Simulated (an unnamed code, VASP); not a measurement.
**PbS in two plane-wave programs**

Wanted: the spread between two codes on one cell, functional and k mesh. The cell is taken from a series of runs on this material, whose earlier steps may have relaxed, scaled, displaced or heated it; both programs get it as it stands.

Method: plane waves, with VASP 6.6.1 beside it; LDA, in the unnamed code.

**1. The starting structure**

It takes space group Cmcm (No. 63, orthorhombic). Conventional cell: a = 4.058 Å, b = 11.410 Å, c = 4.193 Å, α = 90.00°, β = 90.00°, γ = 90.00°. Pb has 5 S at 2.67 to 2.92 Å nearest. S has 5 Pb at 2.67 to 2.92 Å nearest. Farther neighbours and most contacts between anions are not listed.

As a file:

```xyz
4
Lattice="2.0290 -5.7049 0.0000 2.0290 5.7049 0.0000 0.0000 0.0000 4.1932" Properties=species:S:1:pos:R:3 pbc="T T T"
Pb    2.0290   -4.2744    3.1449
Pb    2.0290    4.2744    1.0483
S     2.0290   -1.6021    3.1449
S     2.0290    1.6021    1.0483
```

**2. VASP: relaxation of cell and atoms, LDA**

The relaxed volume is the usual yardstick between codes: in a stiff, nearly cubic crystal its relative difference is about their pressure difference at one cell divided by the bulk modulus.

Lines of VASP's logs that name or quote its potential files are left out.

Contents of INCAR:

```
SYSTEM = PbS
ALGO     = Normal         ! electronic algorithm
EDIFF    = 1E-6           ! SCF threshold, eV
EDIFFG   = -0.005         ! ionic threshold
ENCUT    = 600            ! plane-wave cutoff, eV
IBRION   = 2              ! ionic algorithm
ISIF     = 3              ! what is computed and relaxed
ISMEAR   = 0              ! smearing method
LASPH    = .True.         ! aspherical terms in the spheres
LCHARG   = .False.        ! write CHGCAR
LREAL    = .False.        ! projectors in reciprocal space
LWAVE    = .False.        ! write WAVECAR
NELM     = 100            ! most SCF steps
NSW      = 100            ! ionic steps
PREC     = Accurate       ! precision mode
SIGMA    = 0.02           ! smearing width, eV
```

Contents of POSCAR:

```
PbS
1.0
    2.0290124656     -5.7048764941      0.0000000000
    2.0290124656      5.7048764941      0.0000000000
    0.0000000000      0.0000000000      4.1932491931
Pb S
2 2
Direct
    0.8746250567      0.1253749433      0.7500000000
    0.1253749433      0.8746250567      0.2500000000
    0.6404151171      0.3595848829      0.7500000000
    0.3595848829      0.6404151171      0.2500000000
```

Contents of KPOINTS:

```
k-points
0
Gamma
  8 8 6
  0 0 0
```

PAW data sets: Pb_d and S (LDA family, release 64).

Run with:

```sh
> mpirun -np 1 vasp_std > vasp.out
```

Numbers of over 12 decimals in the logs are rounded to 6 here.

Log:

```text
[banner, memory and clock lines left out]
POSCAR found type information on POSCAR PbS
 POSCAR found :  2 types and       4 ions
 LDA part: xc-table for (Slater(with rela. corr.)+CA(PZ))
 , standard interpolation
 POSCAR, INCAR and KPOINTS ok, starting setup
 FFT: planning ... GRIDC
 FFT: planning ... GRID_SOFT
 FFT: planning ... GRID
 WAVECAR not read
 entering main loop
N       E                     dE             d eps       ncg     rms          rms(c)
DAV:   1     0.432585563808E+03    0.43259E+03   -0.21243E+04  4032   0.204E+03
DAV:   2     0.290573569870E+02   -0.40353E+03   -0.39859E+03  4112   0.485E+02
DAV:   3    -0.188674912197E+02   -0.47925E+02   -0.47139E+02  5456   0.177E+02
DAV:   4    -0.206595837687E+02   -0.17921E+01   -0.17902E+01  4664   0.367E+01
DAV:   5    -0.207373630514E+02   -0.77779E-01   -0.77763E-01  5984   0.749E+00    0.686E+00
DAV:   6    -0.198921049869E+02    0.84526E+00   -0.29123E+00  5288   0.120E+01    0.465E+00
DAV:   7    -0.198854829597E+02    0.66220E-02   -0.45370E-01  5224   0.320E+00    0.253E+00
DAV:   8    -0.198792925353E+02    0.61904E-02   -0.69606E-02  5672   0.219E+00    0.286E-01
DAV:   9    -0.198765610239E+02    0.27315E-02   -0.16849E-02  5712   0.997E-01    0.764E-02
DAV:  10    -0.198766470061E+02   -0.85982E-04   -0.93796E-04  4616   0.169E-01    0.423E-02
DAV:  11    -0.198766486866E+02   -0.16805E-05   -0.10084E-04  6120   0.673E-02    0.147E-02
DAV:  12    -0.198766480691E+02    0.61751E-06   -0.10551E-05  4320   0.197E-02    0.432E-03
DAV:  13    -0.198766479801E+02    0.89006E-07   -0.10282E-06  3400   0.999E-03
   1 F= -.19876648E+02 E0= -.19876648E+02  d E =-.198766E+02
[...]
2 F= -.19876687E+02 E0= -.19876687E+02  d E =-.390778E-04
[...]
3 F= -.19876696E+02 E0= -.19876696E+02  d E =-.478780E-04
       N       E                     dE             d eps       ncg     rms          rms(c)
DAV:   1    -0.198767165370E+02   -0.20690E-04   -0.80909E-04  5056   0.424E-01    0.266E-02
DAV:   2    -0.198766979553E+02    0.18582E-04   -0.56318E-05  4920   0.105E-01    0.922E-03
DAV:   3    -0.198766950035E+02    0.29518E-05   -0.13377E-05  4032   0.548E-02    0.208E-03
DAV:   4    -0.198766950393E+02   -0.35715E-07   -0.85476E-07  2296   0.825E-03
   4 F= -.19876695E+02 E0= -.19876695E+02  d E =-.470592E-04
[... lines that VASP prints between these steps are left out, but for these:]
 ZBRENT: interpolating
 reached required accuracy - stopping structural energy minimisation
```

OUTCAR, selected parts (step 2):

```text
 ion  position               nearest neighbor table
   1  0.875  0.125  0.750-   3 2.67   4 2.92   4 2.92   4 2.92   4 2.92   2 3.55   2 3.55   2 4.07
                             2 4.07   2 4.07   2 4.07
   2  0.125  0.875  0.250-   4 2.67   3 2.92   3 2.92   3 2.92   3 2.92   1 3.55   1 3.55   1 4.07
                             1 4.07   1 4.07   1 4.07
   3  0.640  0.360  0.750-   1 2.67   2 2.92   2 2.92   2 2.92   2 2.92
   4  0.360  0.640  0.250-   2 2.67   1 2.92   1 2.92   1 2.92   1 2.92

----------------------------------------------------------------------------------------

  volume of cell :      97.0759

  direct lattice vectors                    reciprocal lattice vectors
     2.029012466 -5.704876494  0.000000000     0.246425297 -0.087644316  0.000000000
     2.029012466  5.704876494  0.000000000     0.246425297  0.087644316  0.000000000
     0.000000000  0.000000000  4.193249193     0.000000000  0.000000000  0.238478553

 Following reciprocal coordinates:
            Coordinates               Weight
  0.000000  0.000000  0.000000      1.000000
  0.125000  0.000000  0.000000      4.000000
  0.250000  0.000000  0.000000      4.000000
  0.375000 -0.000000  0.000000      4.000000
  0.500000  0.000000  0.000000      2.000000
  0.125000  0.125000  0.000000      2.000000
  0.250000  0.125000  0.000000      4.000000
  0.375000  0.125000  0.000000      4.000000
  0.500000  0.125000  0.000000      4.000000
 -0.375000  0.125000  0.000000      4.000000
 -0.250000  0.125000  0.000000      4.000000
 -0.125000  0.125000  0.000000      2.000000
  0.250000  0.250000  0.000000      2.000000
  0.375000  0.250000  0.000000      4.000000
[...]
12      -5.9345      2.00000
     13      -1.9766      2.00000
     14      -0.1007      2.00000
     15       2.7034      2.00000
     16       2.8368      2.00000
     17       3.1324      2.00000
     18       3.8646      2.00000
     19       4.3452      2.00000
     20       5.2080      2.00000
     21       8.1899      0.00000
     22       9.8233      0.00000
     23      10.0424      0.00000
     24      10.2186      0.00000

 k-point    17 :      -0.2500    0.2500    0.0000
  band No.  band energies     occupation
      1     -10.6876      2.00000
      2     -10.5698      2.00000
      3     -10.5541      2.00000
      4     -10.5129      2.00000
      5     -10.5007      2.00000
      6     -10.4989      2.00000
      7     -10.4923      2.00000
      8     -10.4711      2.00000
      9     -10.4280      2.00000
     10     -10.3974      2.00000
     11      -7.5308      2.00000
     12      -5.8372      2.00000
     13      -1.6020      2.00000
     14       0.1723      2.00000
     15       2.1970      2.00000
     16       2.5994      2.00000
     17       2.9086      2.00000
     18       3.8601      2.00000
     19       4.0914      2.00000
     20       5.1902      2.00000
     21       8.9652      0.00000
     22       9.9485      0.00000
     23      10.5295      0.00000
     24      10.9516      0.00000

 k-point    18 :       0.3750    0.3750    0.0000
  band No.  band energies     occupation
      1     -10.6282      2.00000
      2     -10.5584      2.00000
      3     -10.5458      2.00000
      4     -10.5191      2.00000
      5     -10.5105      2.00000
      6     -10.5063      2.00000
      7     -10.4928      2.00000
      8     -10.4678      2.00000
      9     -10.4306      2.00000
     10     -10.4137      2.00000
     11      -6.9032      2.00000
     12      -6.0505      2.00000
     13      -2.7330      2.00000
     14      -0.6136      2.00000
     15       3.1384      2.00000
     16       3.4433      2.00000
     17       3.9582      2.00000
     18       4.0749      2.00000
     19       4.9888      2.00000
     20       5.0319      2.00000
     21       6.8948      0.00000
     22       8.5233      0.00000
     23       8.7123      0.00000
     24       9.7742      0.00000

 k-point    19 :       0.5000    0.3750    0.0000
  band No.  band energies     occupation
      1     -10.6617      2.00000
      2     -10.5569      2.00000
      3     -10.5333      2.00000
      4     -10.5260      2.00000
      5     -10.5085      2.00000
      6     -10.5062      2.00000
      7     -10.4873      2.00000
      8     -10.4737      2.00000
      9     -10.4206      2.00000
     10     -10.4204      2.00000
     11      -7.2034      2.00000
     12      -6.1541      2.00000
     13      -2.1255      2.00000
     14      -0.0485      2.00000
     15       2.8693      2.00000
     16       3.0176      2.00000
     17       3.6584      2.00000
     18       3.8209      2.00000
     19       4.4954      2.00000
     20       5.1708      2.00000
     21       6.9862      0.00000
     22       9.6277      0.00000
     23      10.2507      0.00000
     24      10.3791      0.00000

 [... further k-points ...]

------------------------ aborting loop because EDIFF is reached ----------------------------------------

  FORCE on cell =-STRESS in cart. coord.  units (eV):
  Direction    XX          YY          ZZ          XY          YZ          ZX
  --------------------------------------------------------------------------------------
  augment   208.90089   207.60119   208.81807    -0.00000    -0.00000    -0.00000
  -------------------------------------------------------------------------------------
  Total        0.0100816     -0.0061235      0.0022866      0.0000000      0.0000000      0.0000000
  in kB        0.1661914     -0.1009434      0.0376931      0.0000000      0.0000000      0.0000000
  external PRESSURE =       0.0343137 kB  Pullay stress =       0.0000000 kB

 VOLUME and BASIS-vectors are now :
 -----------------------------------------------------------------------------
  energy-cutoff  :      600.00
  volume of cell :       97.19
      direct lattice vectors                 reciprocal lattice vectors
     2.030044793 -5.706463535  0.000000000     0.246299984 -0.087619941  0.000000000
     2.030044793  5.706463535 -0.000000000     0.246299984  0.087619941 -0.000000000
     0.000000000  0.000000000  4.194963878     0.000000000  0.000000000  0.238381075

 POSITION                                       TOTAL-FORCE (eV/Angst)
 -----------------------------------------------------------------------------------
      2.03004     -4.27594      3.14622         0.000000     -0.004520      0.000000
      2.03004      4.27594      1.04874         0.000000      0.004520     -0.000000
      2.03004     -1.60245      3.14622         0.000000     -0.001182      0.000000
      2.03004      1.60245      1.04874         0.000000      0.001182     -0.000000
 -----------------------------------------------------------------------------------
    total drift:                                0.000000      0.000000      0.000000

  FREE ENERGIE OF THE ION-ELECTRON SYSTEM (eV)
  ---------------------------------------------------
  free  energy   TOTEN  =       -19.8766950393 eV

  energy  without entropy=      -19.8766950393  energy(sigma->0) =      -19.87669504

 reached required accuracy - stopping structural energy minimisation

[... 5 further parts left out ...]
```

[end of part 1 of 2]

[Lines on the potential files, build, host, timing and source positions are cut from VASP's logs without a mark.]

[Logs are printed without paths, hosts, clocks, repeated set-up lines and the standing remarks that a program may print on its own settings, such as how far it seeks lower states.]

[Hosts, paths, dates, database ids (printed as entryN), source tags and the programs' standing remarks are cut or masked in the printed files.]

[VASP runs that did not converge can be left out without a line of their own.]
